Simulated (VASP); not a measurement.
# BiPt2Pb (P-6m2) in VASP: single point with PBEsol

Aim: the single point of BiPt2Pb with PBEsol.

All numbers are computed with VASP 6.6.1; they aren't measurements. Logs are shortened: lines on timing, memory, paths and dates and some standing lists are left out, and cuts for length are marked.

## Step 1: The cell of the first run

Symmetry: P-6m2, No. 187, hexagonal system. The conventional cell has a = 4.338 Å, b = 4.338 Å, c = 5.659 Å, α = 90.00°, β = 90.00°, γ = 120.00°. Within 3.9 Å of Bi (site symmetry -6m2) lie 6 Pt at 2.95 Å and 6 Pb at 3.78 Å. Within 3.3 Å of Pt (site symmetry 3m) lie 2 Pt at 2.54 to 3.12 Å and 3 Pb at 2.81 Å and 3 Bi at 2.95 Å. Pb (site symmetry -6m2) has 6 Pt at 2.81 Å and 6 Bi at 3.78 Å within 3.8 Å.

## Step 2: Single point, PBEsol (strained)

The input, INCAR:

```
  PREC = Accurate
  ENCUT = 520
  EDIFF = 1E-6
  ISMEAR = 0
  SIGMA = 0.1
  LREAL = False
  LASPH = True
  NELM = 100
  ALGO = Fast
  ISIF = 2
  LWAVE = False
  LCHARG = False
  GGA = PS
  NBANDS = 32
```

The input, KPOINTS:

```
Automatic mesh
0
Gamma
  12 12 8
```

The input, POSCAR:

```
BiPt2Pb
1.0
    4.3378324874      0.0000000000      0.0000000000
   -2.1689162437      3.7566731315      0.0000000000
    0.0000000000      0.0000000000      5.6585732199
Bi Pt Pb
1 2 1
Direct
    0.3333333300      0.6666666700      0.0000000000
    0.0000000000      0.0000000000      0.2757883408
    0.0000000000      0.0000000000      0.7242116592
    0.6666666700      0.3333333300      0.5000000000
```

Potentials or basis: VASP PAW PBE potentials, release 64 (Bi_d, Pt, Pb_d).

On the command line:

```console
> cat potpaw_PBE.64/Bi_d/POTCAR potpaw_PBE.64/Pt/POTCAR potpaw_PBE.64/Pb_d/POTCAR > POTCAR
> mpirun -np 1 vasp_std > vasp.out
```

OUTCAR:

```text
PREC = Accurate
   ENCUT = 520
   EDIFF = 1E-6
   ISMEAR = 0
   LREAL = False
   LASPH = True
   NELM = 100
   ISIF = 2
   GGA = PS

 ion  position               nearest neighbor table
   1  0.333  0.667  0.000-   2 2.95   3 2.95   2 2.95   3 2.95   2 2.95   3 2.95   4 3.78   4 3.78
                             4 3.78   4 3.78   4 3.78   4 3.78
   2  0.000  0.000  0.276-   3 2.54   4 2.81   4 2.81   4 2.81   1 2.95   1 2.95   1 2.95   3 3.12

   3  0.000  0.000  0.724-   2 2.54   4 2.81   4 2.81   4 2.81   1 2.95   1 2.95   1 2.95   2 3.12

   4  0.667  0.333  0.500-   2 2.81   3 2.81   2 2.81   3 2.81   2 2.81   3 2.81   1 3.78   1 3.78
                             1 3.78   1 3.78   1 3.78   1 3.78

  LATTYP: Found a hexagonal cell.
 ALAT       =     4.3378324874
 C/A-ratio  =     1.3044702017

  Lattice vectors:

 A1 = (   4.3378324874,   0.0000000000,   0.0000000000)
 A2 = (  -2.1689162437,   3.7566731315,   0.0000000000)
 A3 = (   0.0000000000,   0.0000000000,   5.6585732199)

Analysis of symmetry for initial positions (statically):
=====================================================================
 Subroutine PRICEL returns:
 Original cell was already a primitive cell.

 Routine SETGRP: Setting up the symmetry group for a
 hexagonal supercell.

 Subroutine GETGRP returns: Found 12 space group operations
 (whereof 12 operations were pure point group operations)
 out of a pool of 24 trial point group operations.

The static configuration has the point symmetry D_3h.

Analysis of symmetry for dynamics (positions and initial velocities):
=====================================================================
 Subroutine PRICEL returns:
 Original cell was already a primitive cell.

 Routine SETGRP: Setting up the symmetry group for a
 hexagonal supercell.

 Subroutine GETGRP returns: Found 12 space group operations
 (whereof 12 operations were pure point group operations)
 out of a pool of 24 trial point group operations.

The dynamic configuration has the point symmetry D_3h.

 Subroutine INISYM returns: Found 12 space group operations
 (whereof 12 operations are pure point group operations),
 and found     1 'primitive' translations

----------------------------------------------------------------------------------------

                                     Primitive cell
[... 93 lines left out ...]
   ENCUT  =  520.0 eV  38.22 Ry    6.18 a.u.   8.07  8.07 10.52*2*pi/ulx,y,z
   NELM   =    100;   NELMIN=  2; NELMDL= -5     # of ELM steps
   EDIFF  = 0.1E-05   stopping-criterion for ELM
   LREAL  =      F    real-space projection
   EDIFFG = 0.1E-04   stopping-criterion for IOM
   NSW    =      0    number of steps for IOM
   IBRION =     -1    ionic relax: 0-MD 1-quasi-New 2-CG
   NFREE  =      0    steps in history (QN), initial steepest desc. (CG)
   ISIF   =      2    stress and relaxation
   ISYM   =      2    0-nonsym 1-usesym 2-fastsym
   POTIM  = 0.5000    time-step for ionic-motion
   TEBEG  =    0.0;   TEEND  =   0.0 temperature during run
   PSTRESS=    0.0 pullay stress
   NELECT =      49.0000    total number of electrons
   NUPDOWN=      -1.0000    fix difference up-down
   EMIN   =  10.00;   EMAX   =-10.00  energy-range for DOS
   EFERMI =   0.00;   METHOD = LEGACY
   ISMEAR =     0;   SIGMA  =   0.10  broadening in eV -4-tet -1-fermi 0-gaus
   EFERMI_NEDOS =   21; number of points for ismear=-14 and -15
   IALGO  =     68    algorithm
   IMIX   =      4    mixing-type and parameters
     AMIX     =   0.40;   BMIX     =  1.00
     AMIX_MAG =   1.60;   BMIX_MAG =  1.00
  volume/ion in A,a.u.               =      23.05       155.57
  Fermi-wavevector in a.u.,A,eV,Ry     =   1.326007  2.505790 23.923050  1.758295
  Thomas-Fermi vector in A             =   2.455426
   LORBIT       =      0    0 simple, 1 ext, 2 COOP (PROOUT), +10 PAW based schemes
   GGA     = PS    functional components
   LHFCALC =     F    Hartree Fock is set to
   AEXX    =    0.0000 exact exchange contribution
   IVDW    =     0    specifies the selected vdW correction
   LEPSILON=     F    determine dielectric tensor
   LRPA    =     F    only Hartree local field effects (RPA)
 non-spin polarized calculation
 RMM-DIIS sequential band-by-band and
 Gauss-broadening in eV      SIGMA  =   0.10
  energy-cutoff  :      520.00
  volume of cell :       92.21
 maximum number of plane-waves:      2514
   NGX = 17   NGY = 17   NGZ = 21

 number of electron      49.0000007 magnetization

 Free energy of the ion-electron system (eV)
  ---------------------------------------------------
  ext. energy  EPLUGINS =         0.00000000
  ---------------------------------------------------
  free energy    TOTEN  =       -22.79257103 eV

  energy without entropy =      -22.78216024  energy(sigma->0) =      -22.78736564

 E-fermi :   8.2768     XC(G=0): -11.3492

 val. band max:        8.2698163404   @ k =   0.2500   0.0000   0.2500
 cond. band min:       8.2768395447   @ k =   0.0000   0.0000   0.3750
 fundamental gap:      0.0070232043
 Fermi energy:         8.2767661892

 k-point     1 :       0.0000    0.0000    0.0000
  band No.  band energies     occupation
      1     -14.4862      2.00000
      2     -14.4862      2.00000
      3     -14.4829      2.00000
      4     -14.4829      2.00000
      5     -14.4786      2.00000
      6      -8.4360      2.00000
[... 829 lines left out ...]
     31      14.9656      0.00000
     32      15.4565      0.00000

 [... further k-points ...]

------------------------ aborting loop because EDIFF is reached ----------------------------------------

  FORCE on cell =-STRESS in cart. coord.  units (eV):
  Direction    XX          YY          ZZ          XY          YZ          ZX
  --------------------------------------------------------------------------------------
  -------------------------------------------------------------------------------------
  Total       -0.7720009     -0.7720009     -0.4237685     -0.0000000     -0.0000000      0.0000000
  in kB      -13.4135972    -13.4135972     -7.3630218     -0.0000000     -0.0000000      0.0000000
  external PRESSURE =     -11.3967387 kB  Pullay stress =       0.0000000 kB

 VOLUME and BASIS-vectors are now :
 -----------------------------------------------------------------------------
  energy-cutoff  :      520.00
  volume of cell :       92.21
      direct lattice vectors                 reciprocal lattice vectors
     4.337832487  0.000000000  0.000000000     0.230529879  0.133096488  0.000000000
    -2.168916244  3.756673131  0.000000000     0.000000000  0.266192976  0.000000000
     0.000000000  0.000000000  5.658573220     0.000000000  0.000000000  0.176722994

 POSITION                                       TOTAL-FORCE (eV/Angst)
 -----------------------------------------------------------------------------------
     -0.00000      2.50445      0.00000         0.000000      0.000000      0.000000
      0.00000      0.00000      1.56057        -0.000000     -0.000000     -2.522987
      0.00000      0.00000      4.09800        -0.000000      0.000000      2.522987
      2.16892      1.25222      2.82929        -0.000000      0.000000      0.000000
 -----------------------------------------------------------------------------------
    total drift:                                0.000006     -0.000004     -0.000000

  FREE ENERGIE OF THE ION-ELECTRON SYSTEM (eV)
  ---------------------------------------------------
  free  energy   TOTEN  =       -22.7925710309 eV

  energy  without entropy=      -22.7821602436  energy(sigma->0) =      -22.78736564
```

OSZICAR:

```text
N       E                     dE             d eps       ncg     rms          rms(c)
DAV:   1     0.526105829895E+03    0.52611E+03   -0.23862E+04  6080   0.179E+03
DAV:   2     0.289135417754E+02   -0.49719E+03   -0.47300E+03  6296   0.495E+02
DAV:   3    -0.214457667112E+02   -0.50359E+02   -0.47872E+02  7424   0.167E+02
DAV:   4    -0.232674757196E+02   -0.18217E+01   -0.18163E+01  7104   0.332E+01
DAV:   5    -0.233527029763E+02   -0.85227E-01   -0.85219E-01  9304   0.711E+00    0.103E+01
RMM:   6    -0.229016037056E+02    0.45110E+00   -0.11889E+00  6324   0.628E+00    0.520E+00
RMM:   7    -0.228071841922E+02    0.94420E-01   -0.22639E-01  8283   0.384E+00    0.234E+00
RMM:   8    -0.227938585478E+02    0.13326E-01   -0.11072E-01  8286   0.208E+00    0.471E-01
RMM:   9    -0.227924965931E+02    0.13620E-02   -0.21396E-02  8088   0.153E+00    0.151E-01
RMM:  10    -0.227925781046E+02   -0.81512E-04   -0.55481E-03  9741   0.518E-01    0.896E-02
RMM:  11    -0.227925640746E+02    0.14030E-04   -0.82822E-04  9933   0.214E-01    0.511E-02
RMM:  12    -0.227925729749E+02   -0.89003E-05   -0.19906E-04  9553   0.888E-02    0.222E-02
RMM:  13    -0.227925711232E+02    0.18517E-05   -0.34681E-05  8750   0.401E-02    0.813E-03
RMM:  14    -0.227925710309E+02    0.92294E-07   -0.96972E-06  7886   0.212E-02
   1 F= -.22792571E+02 E0= -.22787366E+02  d E =-.104108E-01
```

stdout:

```text
POSCAR found type information on POSCAR BiPtPb
 POSCAR found :  3 types and       4 ions
 scaLAPACK will be used
 -----------------------------------------------------------------------------
|                                                                             |
|                                                                             |
|     You enforced a specific xc type in the INCAR file but a different       |
|     I HOPE YOU KNOW WHAT YOU ARE DOING!                                     |
|                                                                             |
 -----------------------------------------------------------------------------

 LDA part: xc-table for (Slater+PW92), standard interpolation
 POSCAR, INCAR and KPOINTS ok, starting setup
 FFT: planning ... GRIDC
 FFT: planning ... GRID_SOFT
 FFT: planning ... GRID
 WAVECAR not read
 entering main loop
```

It took 3.2 min on 1 thread of Intel Xeon Platinum 8259CL at 2.50GHz (Skylake/Cascade Lake), shared host; peak memory 0.41 GiB.

Results:

- Free energy: -22.7926 eV
- Pressure: -1.1 GPa
- Largest force: 2.523 eV/Å
- Band gap on the k mesh: zero (an odd number of electrons rules out a gap without spin polarisation)

Forces on the atoms (eV/Å):
```
Bi   0.000  0.000  0.000
Pt   0.000  0.000 -2.523
Pt   0.000  0.000  2.523
Pb   0.000  0.000  0.000
```

Caveat: the cell differs from its parent crystal (strained); the PAW data sets were made with another functional, which shifts forces and pressure a little; spin-orbit coupling is left out, which moves the levels of the heavy elements.
